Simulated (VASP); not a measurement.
# ZrHg3 (Pm-3m) in VASP: further runs

ZrHg3 is run at these levels: r2SCAN; tasks: single point.

Program: VASP 6.6.1. These are calculated values, not measurements. Logs are shortened: lines on timing, memory, paths and dates and some standing lists are left out, and cuts for length are marked.

## (1) The cell of the first run

Symmetry: Pm-3m, No. 221, cubic system. The conventional cell has a = 4.365 Å, b = 4.365 Å, c = 4.365 Å, α = 90.00°, β = 90.00°, γ = 90.00°. Zr (site symmetry m-3m) has 12 Hg at 3.09 Å within 4.1 Å. Within 4.1 Å of Hg (site symmetry 4/mmm) lie 4 Zr at 3.09 Å and 8 Hg at 3.09 Å.

## (2) Single point, r2SCAN

Input file POSCAR:

```
ZrHg3
1.0
    4.3652000000      0.0000000000      0.0000000000
    0.0000000000      4.3652000000      0.0000000000
    0.0000000000      0.0000000000      4.3652000000
Zr Hg
1 3
Direct
    0.0000000000      0.0000000000      0.0000000000
    0.0000000000      0.5000000000      0.5000000000
    0.5000000000      0.0000000000      0.5000000000
    0.5000000000      0.5000000000      0.0000000000
```

Input file INCAR.step1:

```
ALGO = Normal ; EDIFF = 1E-5
ENCUT = 550 ; GGA = PE
GGA_COMPAT = F ; ISMEAR = 0
LASPH = T ; LCHARG = F
LREAL = F ; LWAVE = T
NBANDS = 32 ; NELM = 120
PREC = Accurate ; SIGMA = 0.1
```

Input file INCAR.step2:

```
ALGO = Normal ; EDIFF = 1E-6
ENCUT = 550 ; GGA_COMPAT = F
ISIF = 2 ; ISMEAR = 0
ISTART = 1 ; LASPH = T
LCHARG = F ; LMIXTAU = T
LREAL = F ; LWAVE = F
METAGGA = R2SCAN ; NBANDS = 32
NELM = 120 ; PREC = Accurate
SIGMA = 0.1
```

Input file KPOINTS:

```
k-points
0
Gamma
  2 2 2
```

Potentials or basis: VASP PAW PBE potentials, release 64 (Zr_sv, Hg).

Command:

```console
cat potpaw_PBE.64/Zr_sv/POTCAR potpaw_PBE.64/Hg/POTCAR > POTCAR
cp INCAR.step1 INCAR
mpirun -np 1 vasp_std > vasp.out
cp INCAR.step2 INCAR
mpirun -np 1 vasp_std > vasp.out
```

OUTCAR:

```text
EDIFF = 1E-6
   ENCUT = 550
   ISIF = 2
   ISMEAR = 0
   ISTART = 1
   LASPH = T
   LREAL = F
   METAGGA = R2SCAN
   NELM = 120
   PREC = Accurate

 ion  position               nearest neighbor table
   1  0.000  0.000  0.000-   2 3.09   3 3.09   4 3.09   2 3.09   3 3.09   2 3.09   4 3.09   2 3.09
                             3 3.09   4 3.09   3 3.09   4 3.09
   2  0.000  0.500  0.500-   1 3.09   3 3.09   4 3.09   1 3.09   4 3.09   1 3.09   3 3.09   1 3.09
                             3 3.09   4 3.09   4 3.09   3 3.09
   3  0.500  0.000  0.500-   1 3.09   2 3.09   4 3.09   1 3.09   4 3.09   2 3.09   4 3.09   4 3.09
                             1 3.09   2 3.09   1 3.09   2 3.09
   4  0.500  0.500  0.000-   1 3.09   2 3.09   3 3.09   2 3.09   3 3.09   1 3.09   3 3.09   3 3.09
                             1 3.09   2 3.09   2 3.09   1 3.09

  LATTYP: Found a simple cubic cell.
 ALAT       =     4.3652000000

  Lattice vectors:

 A1 = (   4.3652000000,   0.0000000000,   0.0000000000)
 A2 = (   0.0000000000,   4.3652000000,   0.0000000000)
 A3 = (   0.0000000000,   0.0000000000,   4.3652000000)

Analysis of symmetry for initial positions (statically):
=====================================================================
 Subroutine PRICEL returns:
 Original cell was already a primitive cell.

 Routine SETGRP: Setting up the symmetry group for a
 simple cubic supercell.

 Subroutine GETGRP returns: Found 48 space group operations
 (whereof 48 operations were pure point group operations)
 out of a pool of 48 trial point group operations.

The static configuration has the point symmetry O_h .

Analysis of symmetry for dynamics (positions and initial velocities):
=====================================================================
 Subroutine PRICEL returns:
 Original cell was already a primitive cell.

 Routine SETGRP: Setting up the symmetry group for a
 simple cubic supercell.

 Subroutine GETGRP returns: Found 48 space group operations
 (whereof 48 operations were pure point group operations)
 out of a pool of 48 trial point group operations.

The dynamic configuration has the point symmetry O_h .

 Subroutine INISYM returns: Found 48 space group operations
 (whereof 48 operations are pure point group operations),
 and found     1 'primitive' translations

----------------------------------------------------------------------------------------

                                     Primitive cell

  volume of cell :      83.1788

  direct lattice vectors                    reciprocal lattice vectors
     4.365200000  0.000000000  0.000000000     0.229084578  0.000000000  0.000000000
     0.000000000  4.365200000  0.000000000     0.000000000  0.229084578  0.000000000
     0.000000000  0.000000000  4.365200000     0.000000000  0.000000000  0.229084578

  length of vectors
     4.365200000  4.365200000  4.365200000     0.229084578  0.229084578  0.229084578

  position of ions in fractional coordinates (direct lattice)
     0.000000000  0.000000000  0.000000000
     0.000000000  0.500000000  0.500000000
     0.500000000  0.000000000  0.500000000
     0.500000000  0.500000000  0.000000000

  ion indices of the primitive-cell ions
   primitive index   ion index
                 1           1
                 2           2
                 3           3
                 4           4

----------------------------------------------------------------------------------------

 KPOINTS: k-points

Automatic generation of k-mesh.
 Grid dimensions read from file:
 generate k-points for:    2    2    2

 Generating k-lattice:

  Cartesian coordinates                     Fractional coordinates (reciprocal lattice)
     0.114542289  0.000000000  0.000000000     0.500000000  0.000000000  0.000000000
     0.000000000  0.114542289  0.000000000     0.000000000  0.500000000  0.000000000
     0.000000000  0.000000000  0.114542289     0.000000000  0.000000000  0.500000000

  Length of vectors
     0.114542289  0.114542289  0.114542289

  Shift w.r.t. Gamma in fractional coordinates (k-lattice)
     0.000000000  0.000000000  0.000000000

 Subroutine IBZKPT returns following result:
 ===========================================

 Found      4 irreducible k-points:

 Following reciprocal coordinates:
            Coordinates               Weight
  0.000000  0.000000  0.000000      1.000000
  0.500000  0.000000  0.000000      3.000000
  0.500000  0.500000  0.000000      3.000000
  0.500000  0.500000  0.500000      1.000000
   k-points           NKPTS =      4   k-points in BZ     NKDIM =      4   number of bands    NBANDS=     32
   number of dos      NEDOS =    301   number of ions     NIONS =      4
   total plane-waves  NPLWV =  46656
   dimension x,y,z NGX =    36 NGY =   36 NGZ =   36
   dimension x,y,z NGXF=    72 NGYF=   72 NGZF=   72
   ions per type =               1   3
   NGX,Y,Z   is equivalent  to a cutoff of  13.71, 13.71, 13.71 a.u.
   NGXF,Y,Z  is equivalent  to a cutoff of  27.42, 27.42, 27.42 a.u.
 SYSTEM =  unknown system
   PREC   = accura    normal or accurate (medium, high low for compatibility)
   ISTART =      1    job   : 0-new  1-cont  2-samecut
   ICHARG =      0    charge: 1-file 2-atom 10-const
   ISPIN  =      1    spin polarized calculation?
   LNONCOLLINEAR =      F non collinear calculations
   LSORBIT =      F    spin-orbit coupling
   LASPH  =      T    aspherical Exc in radial PAW
   ENCUT  =  550.0 eV  40.42 Ry    6.36 a.u.   8.35  8.35  8.35*2*pi/ulx,y,z
   NELM   =    120;   NELMIN=  2; NELMDL=  0     # of ELM steps
   EDIFF  = 0.1E-05   stopping-criterion for ELM
   LREAL  =      F    real-space projection
   EDIFFG = 0.1E-04   stopping-criterion for IOM
   NSW    =      0    number of steps for IOM
   IBRION =     -1    ionic relax: 0-MD 1-quasi-New 2-CG
   NFREE  =      0    steps in history (QN), initial steepest desc. (CG)
   ISIF   =      2    stress and relaxation
   ISYM   =      2    0-nonsym 1-usesym 2-fastsym
   POTIM  = 0.5000    time-step for ionic-motion
   TEBEG  =    0.0;   TEEND  =   0.0 temperature during run
   PSTRESS=    0.0 pullay stress
   NELECT =      48.0000    total number of electrons
   NUPDOWN=      -1.0000    fix difference up-down
   EMIN   =  10.00;   EMAX   =-10.00  energy-range for DOS
   EFERMI =   0.00;   METHOD = LEGACY
   ISMEAR =     0;   SIGMA  =   0.10  broadening in eV -4-tet -1-fermi 0-gaus
   EFERMI_NEDOS =   21; number of points for ismear=-14 and -15
   IALGO  =     38    algorithm
   IMIX   =      4    mixing-type and parameters
     AMIX     =   0.40;   BMIX     =  1.00
     AMIX_MAG =   1.60;   BMIX_MAG =  1.00
  volume/ion in A,a.u.               =      20.79       140.33
  Fermi-wavevector in a.u.,A,eV,Ry     =   1.362964  2.575629 25.275152  1.857671
  Thomas-Fermi vector in A             =   2.489408
   LORBIT       =      0    0 simple, 1 ext, 2 COOP (PROOUT), +10 PAW based schemes
   METAGGA = R2SCAN    functional components
   LHFCALC =     F    Hartree Fock is set to
   AEXX    =    0.0000 exact exchange contribution
   IVDW    =     0    specifies the selected vdW correction
   LEPSILON=     F    determine dielectric tensor
   LRPA    =     F    only Hartree local field effects (RPA)
 non-spin polarized calculation
 Gauss-broadening in eV      SIGMA  =   0.10
  energy-cutoff  :      550.00
  volume of cell :       83.18
 maximum number of plane-waves:      2469
 NGX is ok and might be reduce to    36
   NGX = 17   NGY = 17   NGZ = 17

 number of electron      48.0000007 magnetization

 Free energy of the ion-electron system (eV)
  ---------------------------------------------------
  ext. energy  EPLUGINS =         0.00000000
  ---------------------------------------------------
  free energy    TOTEN  =      -170.81312509 eV

  energy without entropy =     -170.78058363  energy(sigma->0) =     -170.79685436

 E-fermi :   5.5532     XC(G=0): -12.5327

 val. band max:        5.4916269259   @ k =   0.0000   0.0000   0.0000
 cond. band min:       5.6454875882   @ k =   0.5000   0.5000   0.0000
 fundamental gap:      0.1538606624
 Fermi energy:         5.5532125322

 k-point     1 :       0.0000    0.0000    0.0000
  band No.  band energies     occupation
      1     -45.7051      2.00000
      2     -23.0317      2.00000
      3     -23.0317      2.00000
      4     -23.0317      2.00000
      5      -4.4991      2.00000
      6      -3.4299      2.00000
      7      -3.3502      2.00000
      8      -3.3502      2.00000
      9      -3.3502      2.00000
     10      -3.2581      2.00000
     11      -3.2581      2.00000
     12      -2.0375      2.00000
     13      -2.0375      2.00000
     14      -2.0375      2.00000
     15      -1.3666      2.00000
     16      -1.3666      2.00000
     17      -0.9396      2.00000
     18      -0.6978      2.00000
     19      -0.6978      2.00000
     20      -0.6978      2.00000
     21       4.4640      2.00000
     22       4.4640      2.00000
     23       5.4916      1.61622
     24       5.4916      1.61622
     25       5.4916      1.61622
     26       7.7221      0.00000
     27       7.7221      0.00000
     28       7.7221      0.00000
     29       9.8664      0.00000
     30       9.8664      0.00000
     31      12.2601      0.00000
     32      12.5187      0.00000

 k-point     2 :       0.5000    0.0000    0.0000
  band No.  band energies     occupation
      1     -45.7040      2.00000
      2     -23.0657      2.00000
      3     -23.0340      2.00000
      4     -23.0340      2.00000
      5      -3.1945      2.00000
      6      -3.0797      2.00000
      7      -2.9324      2.00000
      8      -2.5290      2.00000
      9      -2.5290      2.00000
     10      -2.4348      2.00000
     11      -2.3949      2.00000
     12      -2.3398      2.00000
     13      -2.1807      2.00000
     14      -2.1807      2.00000
     15      -1.7287      2.00000
     16      -1.7287      2.00000
     17      -1.6174      2.00000
     18      -1.4415      2.00000
     19      -1.2894      2.00000
     20      -1.1162      2.00000
     21      -0.6969      2.00000
     22       4.9200      2.00000
     23       4.9200      2.00000
     24       5.2571      1.99997
     25       6.0945      0.00000
     26       7.0487      0.00000
     27       7.5879      0.00000
     28       9.9366      0.00000
     29       9.9366      0.00000
     30      11.0987      0.00000
     31      11.2374      0.00000
     32      11.2374      0.00000

 k-point     3 :       0.5000    0.5000    0.0000
  band No.  band energies     occupation
      1     -45.7033      2.00000
      2     -23.0587      2.00000
      3     -23.0587      2.00000
      4     -23.0360      2.00000
      5      -2.8743      2.00000
      6      -2.8743      2.00000
      7      -2.6226      2.00000
      8      -2.5568      2.00000
      9      -2.4409      2.00000
     10      -2.1821      2.00000
     11      -2.1789      2.00000
     12      -2.1789      2.00000
     13      -2.1160      2.00000
     14      -2.1160      2.00000
     15      -1.9081      2.00000
     16      -1.8846      2.00000
     17      -1.8846      2.00000
     18      -1.6877      2.00000
     19      -1.5482      2.00000
     20      -0.7342      2.00000
     21       1.6092      2.00000
     22       1.6092      2.00000
     23       2.3062      2.00000
     24       5.6455      0.19190
     25       5.6455      0.19190
     26       7.2402      0.00000
     27       8.1618      0.00000
     28       8.5445      0.00000
     29      11.1264      0.00000
     30      11.1264      0.00000
     31      11.2810      0.00000
     32      11.7532      0.00000

 k-point     4 :       0.5000    0.5000    0.5000
  band No.  band energies     occupation
      1     -45.7028      2.00000
      2     -23.0514      2.00000
      3     -23.0514      2.00000
      4     -23.0514      2.00000
      5      -3.4531      2.00000
      6      -3.4531      2.00000
      7      -3.4531      2.00000
      8      -3.3236      2.00000
      9      -2.4834      2.00000
     10      -2.4834      2.00000
     11      -2.4834      2.00000
     12      -1.9540      2.00000
     13      -1.9540      2.00000
     14      -1.9540      2.00000
     15      -1.7898      2.00000
     16      -1.7898      2.00000
     17      -0.8909      2.00000
     18      -0.8909      2.00000
     19      -0.8909      2.00000
     20       2.6044      2.00000
     21       2.6044      2.00000
     22       2.6044      2.00000
     23       3.3476      2.00000
     24       4.0078      2.00000
     25       4.0078      2.00000
     26       4.0078      2.00000
     27       7.8166      0.00000
     28       7.8166      0.00000
     29       9.7162      0.00000
     30       9.7162      0.00000
     31       9.7162      0.00000
     32      10.5252      0.00000

------------------------ aborting loop because EDIFF is reached ----------------------------------------

  FORCE on cell =-STRESS in cart. coord.  units (eV):
  Direction    XX          YY          ZZ          XY          YZ          ZX
  --------------------------------------------------------------------------------------
  -------------------------------------------------------------------------------------
  Total        0.9552915      0.9552915      0.9552915      0.0000000      0.0000000      0.0000000
  in kB       18.4006875     18.4006875     18.4006875      0.0000000      0.0000000      0.0000000
  external PRESSURE =      18.4006875 kB  Pullay stress =       0.0000000 kB

 VOLUME and BASIS-vectors are now :
 -----------------------------------------------------------------------------
  energy-cutoff  :      550.00
  volume of cell :       83.18
      direct lattice vectors                 reciprocal lattice vectors
     4.365200000  0.000000000  0.000000000     0.229084578  0.000000000  0.000000000
     0.000000000  4.365200000  0.000000000     0.000000000  0.229084578  0.000000000
     0.000000000  0.000000000  4.365200000     0.000000000  0.000000000  0.229084578

 POSITION                                       TOTAL-FORCE (eV/Angst)
 -----------------------------------------------------------------------------------
      0.00000      0.00000      0.00000         0.000000      0.000000      0.000000
      0.00000      2.18260      2.18260         0.000000      0.000000      0.000000
      2.18260      0.00000      2.18260         0.000000      0.000000      0.000000
      2.18260      2.18260      0.00000         0.000000      0.000000      0.000000
 -----------------------------------------------------------------------------------
    total drift:                                0.000000      0.000000      0.000000

  FREE ENERGIE OF THE ION-ELECTRON SYSTEM (eV)
  ---------------------------------------------------
  free  energy   TOTEN  =      -170.8131250870 eV

  energy  without entropy=     -170.7805836300  energy(sigma->0) =     -170.79685436
```

Wall time 2.3 min (1 thread of Intel Xeon 8259CL, shared host); peak memory 0.22 GiB.

What came out:

```
Free energy            : -170.8131 eV
Pressure               : 1.8 GPa
Band gap on the k mesh : zero (band 24 reaches 5.65 eV, above the bottom of band 25 at 4.01 eV)
```

Levels at points of the mesh, in eV from the Fermi level:
| k point | band 22 | band 23 | band 24 | band 25 | band 26 | band 27 |
| --- | --- | --- | --- | --- | --- | --- |
| (0.00, 0.00, 0.00) | -1.09 | -0.06 | -0.06 | -0.06 | 2.17 | 2.17 |
| (0.50, 0.00, 0.00) | -0.63 | -0.63 | -0.30 | 0.54 | 1.50 | 2.03 |
| (0.50, 0.50, 0.00) | -3.94 | -3.25 | 0.09 | 0.09 | 1.69 | 2.61 |
| (0.50, 0.50, 0.50) | -2.95 | -2.21 | -1.55 | -1.55 | -1.55 | 2.26 |

Caveat: the k points lie up to 0.72 Å⁻¹ apart; the PAW data sets were made with another functional, which shifts forces and pressure a little; spin-orbit coupling is left out, which moves the levels of the heavy elements.

## (3) Single point, r2SCAN

POSCAR is that of step 2.

Input file INCAR.step1:

```
PREC = Accurate
ENCUT = 550
ISMEAR = 0
SIGMA = 0.1
LREAL = False
LASPH = True
NELM = 120
NBANDS = 32
GGA = PE
ALGO = Normal
EDIFF = 1E-5
LWAVE = True
LCHARG = False
GGA_COMPAT = False
```

Input file INCAR.step2:

```
PREC = Accurate
ENCUT = 550
EDIFF = 1E-6
ISMEAR = 0
SIGMA = 0.1
LREAL = False
LASPH = True
NELM = 120
ALGO = Normal
ISIF = 2
LWAVE = False
LCHARG = False
METAGGA = R2SCAN
LMIXTAU = True
NBANDS = 32
ISTART = 1
GGA_COMPAT = False
```

Input file KPOINTS:

```
Automatic mesh
0
Gamma
  3 3 3
```

Potentials or basis: VASP PAW PBE potentials, release 64 (Zr_sv, Hg).

Command:

```console
cat potpaw_PBE.64/Zr_sv/POTCAR potpaw_PBE.64/Hg/POTCAR > POTCAR
cp INCAR.step1 INCAR
mpirun -np 1 vasp_std > vasp.out
cp INCAR.step2 INCAR
mpirun -np 1 vasp_std > vasp.out
```

Wall time 2.9 min (1 thread of Intel Xeon 8259CL, shared host); peak memory 0.22 GiB.

Results (log left out):

```
Free energy            : -171.0905 eV
Pressure               : 3.9 GPa
Band gap on the k mesh : zero (band 24 reaches 5.56 eV, above the bottom of band 25 at 4.85 eV)
```

Levels at points of the mesh, in eV from the Fermi level:
```tsv
k point	band 21	band 22	band 23	band 24	band 25	band 26	band 27	band 28
(0.00, 0.00, 0.00)	-1.05	-1.05	-0.01	-0.01	-0.01	2.23	2.23	2.23
```

Caveat: the k points lie up to 0.48 Å⁻¹ apart; the PAW data sets were made with another functional, which shifts forces and pressure a little; spin-orbit coupling is left out, which moves the levels of the heavy elements.
